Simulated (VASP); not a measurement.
# YS (I4mm) in VASP: a series of runs

Runs on YS. Level: PBEsol. Tasks: single point.

All numbers are computed with VASP 6.6.1; they aren't measurements. Logs are shortened: lines on timing, memory, paths and dates and some standing lists are left out, and cuts for length are marked.

### Step 1. The cell of the first run

The structure is tetragonal, space group I4mm (No. 107). The conventional cell has a = 3.880 Å, b = 3.880 Å, c = 5.487 Å, α = 90.00°, β = 90.00°, γ = 90.00°. Within 3.2 Å of Y (site symmetry 4mm) lie 6 S at 2.44 to 3.04 Å. S (site symmetry 4mm) has 6 Y at 2.44 to 3.04 Å within 3.2 Å.

### Step 2. Single point, PBEsol

File INCAR:

```
SYSTEM = YS
PREC = Accurate
ENCUT = 520
EDIFF = 1E-7
ISMEAR = 0
SIGMA = 0.15
LREAL = .False.
LASPH = .True.
NELM = 80
ALGO = Normal
ISIF = 2
LWAVE = .False.
LCHARG = .False.
GGA = PS
NBANDS = 16
```

File KPOINTS:

```
Automatic mesh
0
Gamma
  16 16 16
  0 0 0
```

File POSCAR:

```
YS
1.0
    0.0000000000      2.7436500000      2.7436500000
    2.7436500000      0.0000000000      2.7436500000
    2.7436500000      2.7436500000      0.0000000000
Y S
1 1
Direct
    0.5546716965      0.5546716965      0.4453283035
    0.0000000000      0.0000000000      0.0000000000
```

Potentials or basis: VASP PAW PBE potentials, release 64 (Y_sv, S).

Started as:

```console
$ cat potpaw_PBE.64/Y_sv/POTCAR potpaw_PBE.64/S/POTCAR > POTCAR
$ mpirun -np 1 vasp_std > vasp.out
```

OUTCAR:

```text
SYSTEM = YS
   PREC = Accurate
   ENCUT = 520
   EDIFF = 1E-7
   ISMEAR = 0
   LREAL = .False.
   LASPH = .True.
   NELM = 80
   ISIF = 2
   GGA = PS

 ion  position               nearest neighbor table
   1  0.555  0.555  0.445-   2 2.44   2 2.76   2 2.76   2 2.76   2 2.76   2 3.04
   2  0.000  0.000  0.000-   1 2.44   1 2.76   1 2.76   1 2.76   1 2.76   1 3.04

  LATTYP: Found a face centered cubic cell.
 ALAT       =     5.4873000000

  Lattice vectors:

 A1 = (   0.0000000000,   2.7436500000,   2.7436500000)
 A2 = (   2.7436500000,   0.0000000000,   2.7436500000)
 A3 = (   2.7436500000,   2.7436500000,   0.0000000000)

Analysis of symmetry for initial positions (statically):
=====================================================================
 Subroutine PRICEL returns:
 Original cell was already a primitive cell.

 Routine SETGRP: Setting up the symmetry group for a
 face centered cubic supercell.

 Subroutine GETGRP returns: Found  8 space group operations
 (whereof  8 operations were pure point group operations)
 out of a pool of 48 trial point group operations.

The static configuration has the point symmetry C_4v.

Analysis of symmetry for dynamics (positions and initial velocities):
=====================================================================
 Subroutine PRICEL returns:
 Original cell was already a primitive cell.

 Routine SETGRP: Setting up the symmetry group for a
 face centered cubic supercell.

 Subroutine GETGRP returns: Found  8 space group operations
 (whereof  8 operations were pure point group operations)
 out of a pool of 48 trial point group operations.

The dynamic configuration has the point symmetry C_4v.

 Subroutine INISYM returns: Found  8 space group operations
 (whereof  8 operations are pure point group operations),
 and found     1 'primitive' translations

----------------------------------------------------------------------------------------

                                     Primitive cell

  volume of cell :      41.3063

  direct lattice vectors                    reciprocal lattice vectors
     0.000000000  2.743650000  2.743650000    -0.182238988  0.182238988  0.182238988
     2.743650000  0.000000000  2.743650000     0.182238988 -0.182238988  0.182238988
     2.743650000  2.743650000  0.000000000     0.182238988  0.182238988 -0.182238988

  length of vectors
     3.880107040  3.880107040  3.880107040     0.315647187  0.315647187  0.315647187

  position of ions in fractional coordinates (direct lattice)
     0.554671697  0.554671697  0.445328303
     0.000000000  0.000000000  0.000000000

  ion indices of the primitive-cell ions
   primitive index   ion index
                 1           1
                 2           2

----------------------------------------------------------------------------------------

 KPOINTS: Automatic mesh

Automatic generation of k-mesh.
 Grid dimensions read from file:
 generate k-points for:   16   16   16

 Generating k-lattice:

  Cartesian coordinates                     Fractional coordinates (reciprocal lattice)
    -0.011389937  0.011389937  0.011389937     0.062500000  0.000000000  0.000000000
     0.011389937 -0.011389937  0.011389937     0.000000000  0.062500000  0.000000000
     0.011389937  0.011389937 -0.011389937     0.000000000  0.000000000  0.062500000

  Length of vectors
     0.019727949  0.019727949  0.019727949

  Shift w.r.t. Gamma in fractional coordinates (k-lattice)
     0.000000000  0.000000000  0.000000000

 Subroutine IBZKPT returns following result:
 ===========================================

 Found    349 irreducible k-points:

 Following reciprocal coordinates:
            Coordinates               Weight
  0.000000  0.000000  0.000000      1.000000
  0.062500  0.000000  0.000000      8.000000
  0.125000  0.000000  0.000000      8.000000
  0.187500  0.000000  0.000000      8.000000
  0.250000  0.000000  0.000000      8.000000
  0.312500  0.000000  0.000000      8.000000
[... 16 lines left out ...]
  0.000000  0.437500  0.062500     16.000000
  0.500000  0.062500  0.000000      8.000000
 [... further k-points ...]
   k-points           NKPTS =    349   k-points in BZ     NKDIM =    349   number of bands    NBANDS=     16
   number of dos      NEDOS =    301   number of ions     NIONS =      2
   total plane-waves  NPLWV =  27000
   dimension x,y,z NGX =    30 NGY =   30 NGZ =   30
   dimension x,y,z NGXF=    60 NGYF=   60 NGZF=   60
   ions per type =               1   1
   NGX,Y,Z   is equivalent  to a cutoff of  12.85, 12.85, 12.85 a.u.
   NGXF,Y,Z  is equivalent  to a cutoff of  25.71, 25.71, 25.71 a.u.
 SYSTEM =  YS
   PREC   = accura    normal or accurate (medium, high low for compatibility)
   ISTART =      0    job   : 0-new  1-cont  2-samecut
   ICHARG =      2    charge: 1-file 2-atom 10-const
   ISPIN  =      1    spin polarized calculation?
   LNONCOLLINEAR =      F non collinear calculations
   LSORBIT =      F    spin-orbit coupling
   LASPH  =      T    aspherical Exc in radial PAW
   ENCUT  =  520.0 eV  38.22 Ry    6.18 a.u.   7.21  7.21  7.21*2*pi/ulx,y,z
   NELM   =     80;   NELMIN=  2; NELMDL= -5     # of ELM steps
   EDIFF  = 0.1E-06   stopping-criterion for ELM
   LREAL  =      F    real-space projection
   EDIFFG = 0.1E-05   stopping-criterion for IOM
   NSW    =      0    number of steps for IOM
   IBRION =     -1    ionic relax: 0-MD 1-quasi-New 2-CG
   NFREE  =      0    steps in history (QN), initial steepest desc. (CG)
   ISIF   =      2    stress and relaxation
   ISYM   =      2    0-nonsym 1-usesym 2-fastsym
   POTIM  = 0.5000    time-step for ionic-motion
   TEBEG  =    0.0;   TEEND  =   0.0 temperature during run
   PSTRESS=    0.0 pullay stress
   NELECT =      17.0000    total number of electrons
   NUPDOWN=      -1.0000    fix difference up-down
   EMIN   =  10.00;   EMAX   =-10.00  energy-range for DOS
   EFERMI =   0.00;   METHOD = LEGACY
   ISMEAR =     0;   SIGMA  =   0.15  broadening in eV -4-tet -1-fermi 0-gaus
   EFERMI_NEDOS =   21; number of points for ismear=-14 and -15
   IALGO  =     38    algorithm
   IMIX   =      4    mixing-type and parameters
     AMIX     =   0.40;   BMIX     =  1.00
     AMIX_MAG =   1.60;   BMIX_MAG =  1.00
  volume/ion in A,a.u.               =      20.65       139.37
  Fermi-wavevector in a.u.,A,eV,Ry     =   1.217734  2.301184 20.175754  1.482876
  Thomas-Fermi vector in A             =   2.353044
   LORBIT       =      0    0 simple, 1 ext, 2 COOP (PROOUT), +10 PAW based schemes
   GGA     = PS    functional components
   LHFCALC =     F    Hartree Fock is set to
   AEXX    =    0.0000 exact exchange contribution
   IVDW    =     0    specifies the selected vdW correction
   LEPSILON=     F    determine dielectric tensor
   LRPA    =     F    only Hartree local field effects (RPA)
 non-spin polarized calculation
 Gauss-broadening in eV      SIGMA  =   0.15
  energy-cutoff  :      520.00
  volume of cell :       41.31
 maximum number of plane-waves:      1139
 NGX is ok and might be reduce to    30
   NGX = 15   NGY = 15   NGZ = 15

 number of electron      16.9999998 magnetization

 Free energy of the ion-electron system (eV)
  ---------------------------------------------------
  ext. energy  EPLUGINS =         0.00000000
  ---------------------------------------------------
  free energy    TOTEN  =       -15.11788637 eV

  energy without entropy =      -15.10738940  energy(sigma->0) =      -15.11263789

 E-fermi :   6.6630     XC(G=0): -10.6588

 val. band max:        6.6500748701   @ k =   0.3750   0.1875  -0.3750
 cond. band min:       6.6696226802   @ k =   0.0000  -0.1250   0.0625
 fundamental gap:      0.0195478101
 Fermi energy:         6.6629962234

 k-point     1 :       0.0000    0.0000    0.0000
  band No.  band energies     occupation
      1     -36.4524      2.00000
      2     -16.5138      2.00000
      3     -16.4081      2.00000
      4     -16.4081      2.00000
      5      -8.3500      2.00000
      6       2.9612      2.00000
[... 8 lines left out ...]
     15      13.1503      0.00000
     16      19.2169      0.00000

 k-point     2 :       0.0625    0.0000    0.0000
  band No.  band energies     occupation
      1     -36.4513      2.00000
      2     -16.5229      2.00000
      3     -16.4193      2.00000
      4     -16.4095      2.00000
      5      -8.3045      2.00000
      6       2.6571      2.00000
[... 8 lines left out ...]
     15      13.3375      0.00000
     16      18.7512      0.00000

 k-point     3 :       0.1250    0.0000    0.0000
  band No.  band energies     occupation
      1     -36.4479      2.00000
      2     -16.5564      2.00000
      3     -16.4431      2.00000
      4     -16.4136      2.00000
      5      -8.1739      2.00000
      6       2.1613      2.00000
[... 8 lines left out ...]
     15      13.8495      0.00000
     16      17.7761      0.00000

 k-point     4 :       0.1875    0.0000    0.0000
  band No.  band energies     occupation
      1     -36.4429      2.00000
      2     -16.6204      2.00000
      3     -16.4628      2.00000
      4     -16.4197      2.00000
      5      -7.9753      2.00000
      6       1.5749      2.00000
[... 8 lines left out ...]
     15      14.4902      0.00000
     16      16.7929      0.00000
[... 324 lines left out ...]
 k-point    22 :       0.4375    0.0625    0.0000
  band No.  band energies     occupation
      1     -36.4230      2.00000
      2     -16.8884      2.00000
      3     -16.4986      2.00000
      4     -16.4498      2.00000
      5      -7.1619      2.00000
      6      -0.1521      2.00000
[... 8 lines left out ...]
     15      13.9992      0.00000
     16      14.1454      0.00000

 k-point    23 :       0.0000    0.4375    0.0625
  band No.  band energies     occupation
      1     -36.4231      2.00000
      2     -16.8811      2.00000
      3     -16.5047      2.00000
      4     -16.4488      2.00000
      5      -7.1669      2.00000
      6      -0.1595      2.00000
[... 8 lines left out ...]
     15      13.8324      0.00000
     16      14.1539      0.00000

 k-point    24 :       0.5000    0.0625    0.0000
  band No.  band energies     occupation
      1     -36.4212      2.00000
      2     -16.9105      2.00000
      3     -16.5070      2.00000
      4     -16.4491      2.00000
      5      -7.0778      2.00000
      6      -0.3073      2.00000
[... 8 lines left out ...]
     15      14.0406      0.00000
     16      14.0682      0.00000

 [... further k-points ...]

------------------------ aborting loop because EDIFF is reached ----------------------------------------

  FORCE on cell =-STRESS in cart. coord.  units (eV):
  Direction    XX          YY          ZZ          XY          YZ          ZX
  --------------------------------------------------------------------------------------
  -------------------------------------------------------------------------------------
  Total       -0.5036134     -0.5036134      3.0782860      0.0000000     -0.0000000      0.0000000
  in kB      -19.5340252    -19.5340252    119.3997520      0.0000000     -0.0000000      0.0000000
  external PRESSURE =      26.7772339 kB  Pullay stress =       0.0000000 kB

 VOLUME and BASIS-vectors are now :
 -----------------------------------------------------------------------------
  energy-cutoff  :      520.00
  volume of cell :       41.31
      direct lattice vectors                 reciprocal lattice vectors
     0.000000000  2.743650000  2.743650000    -0.182238988  0.182238988  0.182238988
     2.743650000  0.000000000  2.743650000     0.182238988 -0.182238988  0.182238988
     2.743650000  2.743650000  0.000000000     0.182238988  0.182238988 -0.182238988

 POSITION                                       TOTAL-FORCE (eV/Angst)
 -----------------------------------------------------------------------------------
      2.74365      2.74365      3.04365         0.000000      0.000000     -2.615233
      0.00000      0.00000      0.00000         0.000000      0.000000      2.615233
 -----------------------------------------------------------------------------------
    total drift:                                0.000000      0.000000      0.000078

  FREE ENERGIE OF THE ION-ELECTRON SYSTEM (eV)
  ---------------------------------------------------
  free  energy   TOTEN  =       -15.1178863694 eV

  energy  without entropy=      -15.1073894047  energy(sigma->0) =      -15.11263789
```

It took 6.2 min on 1 thread of Intel Xeon 8259CL, shared host; peak memory 0.39 GiB.

What came out:

```yaml
Free_energy: -15.1179 eV
Pressure: 2.7 GPa
Largest_force: 2.615 eV/Å
Band_gap_on_the_k_mesh: zero (an odd number of electrons rules out a gap without spin polarisation)
```

Forces on the atoms (eV/Å):
```
Y    0.000  0.000 -2.615
S    0.000  0.000  2.615
```

Stress tensor (GPa, compression positive):
```
-1.95  0.00  0.00
 0.00 -1.95  0.00
 0.00  0.00 11.94
```

Levels at points of the mesh, in eV from the Fermi level:
| k point | band 6 | band 7 | band 8 | band 9 | band 10 | band 11 | band 12 | band 13 |
| --- | --- | --- | --- | --- | --- | --- | --- | --- |
| (0.00, 0.00, 0.00) | -3.70 | -3.69 | -3.69 | -0.02 | 0.33 | 0.33 | 0.80 | 1.18 |
| (0.50, 0.00, 0.00) | -7.04 | -5.17 | -5.10 | 1.67 | 2.54 | 2.80 | 3.04 | 5.01 |
| (0.50, 0.50, 0.00) | -5.31 | -4.05 | -4.05 | -2.28 | 2.14 | 2.78 | 3.72 | 3.82 |
| (0.00, 0.50, 0.50) | -5.47 | -4.67 | -4.06 | -1.55 | 2.18 | 3.03 | 3.87 | 3.94 |

Caveat: the cell differs from its parent crystal (all Y atoms moved -0.300 Å, as atom 1 towards its neighbour atom 2 (S) at 2.744 Å); the stress differs along the axes, from -2 to 12 GPa; the PAW data sets were made with another functional, which shifts forces and pressure a little; an odd number of electrons without spin polarisation forces a metal; a magnetic or distorted state may lie lower.

### Step 3. Single point, PBEsol

File INCAR:

```
SYSTEM = YS
  ALGO = Normal
  EDIFF = 1E-6
  ENCUT = 520
  GGA = PS
  ISIF = 2
  ISMEAR = 0
  LASPH = .TRUE.
  LCHARG = .TRUE.
  LELF = .TRUE.
  LREAL = .FALSE.
  LVHAR = .TRUE.
  LWAVE = .FALSE.
  NBANDS = 16
  NELM = 80
  PREC = Accurate
  SIGMA = 0.15
```

File KPOINTS:

```
k-points
0
G
  16 16 16
  0 0 0
```

POSCAR, as its differences from that of step 2:

```diff
@@ -8,3 +8,3 @@
 Direct
-    0.5546716965      0.5546716965      0.4453283035
+    0.4589962277      0.4589962277      0.5410037723
     0.0000000000      0.0000000000      0.0000000000
```

Potentials or basis: VASP PAW PBE potentials, release 64 (Y_sv, S).

Started as:

```console
$ cat potpaw_PBE.64/Y_sv/POTCAR potpaw_PBE.64/S/POTCAR > POTCAR
$ mpirun -np 1 vasp_std > vasp.out
```

OUTCAR:

```text
SYSTEM = YS
   EDIFF = 1E-6
   ENCUT = 520
   GGA = PS
   ISIF = 2
   ISMEAR = 0
   LASPH = .TRUE.
   LREAL = .FALSE.
   NELM = 80
   PREC = Accurate

 ion  position               nearest neighbor table
   1  0.459  0.459  0.541-   2 2.52   2 2.75   2 2.75   2 2.75   2 2.75   2 2.97
   2  0.000  0.000  0.000-   1 2.52   1 2.75   1 2.75   1 2.75   1 2.75   1 2.97

  LATTYP: Found a face centered cubic cell.
 ALAT       =     5.4873000000

  Lattice vectors:

[... 645 lines left out ...]

  FORCE on cell =-STRESS in cart. coord.  units (eV):
  Direction    XX          YY          ZZ          XY          YZ          ZX
  --------------------------------------------------------------------------------------
  -------------------------------------------------------------------------------------
  Total       -0.4636728     -0.4636728      1.5318666      0.0000000      0.0000000      0.0000000
  in kB      -17.9848187    -17.9848187     59.4176401      0.0000000      0.0000000      0.0000000
  external PRESSURE =       7.8160009 kB  Pullay stress =       0.0000000 kB

 VOLUME and BASIS-vectors are now :
 -----------------------------------------------------------------------------
  energy-cutoff  :      520.00
  volume of cell :       41.31
      direct lattice vectors                 reciprocal lattice vectors
     0.000000000  2.743650000  2.743650000    -0.182238988  0.182238988  0.182238988
     2.743650000  0.000000000  2.743650000     0.182238988 -0.182238988  0.182238988
     2.743650000  2.743650000  0.000000000     0.182238988  0.182238988 -0.182238988

 POSITION                                       TOTAL-FORCE (eV/Angst)
 -----------------------------------------------------------------------------------
      2.74365      2.74365      2.51865         0.000000      0.000000      1.813916
      0.00000      0.00000      0.00000         0.000000      0.000000     -1.813916
 -----------------------------------------------------------------------------------
    total drift:                               -0.000000     -0.000000     -0.000078

  FREE ENERGIE OF THE ION-ELECTRON SYSTEM (eV)
  ---------------------------------------------------
  free  energy   TOTEN  =       -15.2829253183 eV

  energy  without entropy=      -15.2727951718  energy(sigma->0) =      -15.27786025
```

stdout:

```text
POSCAR found type information on POSCAR Y S
 POSCAR found :  2 types and       2 ions
 scaLAPACK will be used
 -----------------------------------------------------------------------------
|                                                                             |
|                                                                             |
|     You enforced a specific xc type in the INCAR file but a different       |
|     I HOPE YOU KNOW WHAT YOU ARE DOING!                                     |
|                                                                             |
 -----------------------------------------------------------------------------

 LDA part: xc-table for (Slater+PW92), standard interpolation
 POSCAR, INCAR and KPOINTS ok, starting setup
 FFT: planning ... GRIDC
 FFT: planning ... GRID_SOFT
 FFT: planning ... GRID
 WAVECAR not read
 entering main loop
```

Run time: 7.3 min. Hardware: 1 thread of Intel Xeon 8259CL, shared host; peak memory 0.39 GiB.

What came out:

* Free energy: -15.2829 eV
* Pressure: 0.8 GPa
* Largest force: 1.814 eV/Å
* Band gap on the k mesh: zero (an odd number of electrons rules out a gap without spin polarisation)

Forces on the atoms (eV/Å):
```
Y    0.000  0.000  1.814
S    0.000  0.000 -1.814
```

Stress tensor (GPa, compression positive):
```
-1.80  0.00  0.00
 0.00 -1.80  0.00
 0.00  0.00  5.94
```

Levels at points of the mesh, in eV from the Fermi level:
```tsv
k point	band 6	band 7	band 8	band 9	band 10	band 11	band 12	band 13
(0.00, 0.00, 0.00)	-3.59	-3.57	-3.57	-0.10	0.11	0.11	0.74	1.09
(0.50, 0.00, 0.00)	-7.09	-5.21	-5.17	1.79	2.61	2.79	2.94	5.26
(0.50, 0.50, 0.00)	-5.41	-4.07	-4.07	-2.32	2.04	3.03	3.74	3.83
(0.00, 0.50, 0.50)	-5.50	-4.47	-4.09	-1.87	2.07	3.09	3.86	3.90
```

Caveat: the cell differs from its parent crystal (all Y atoms moved +0.225 Å, as atom 1 towards its neighbour atom 2 (S) at 2.744 Å); the stress differs along the axes, from -2 to 6 GPa; the PAW data sets were made with another functional, which shifts forces and pressure a little; an odd number of electrons without spin polarisation forces a metal; a magnetic or distorted state may lie lower.

(Part 1 of 3 ends here.)
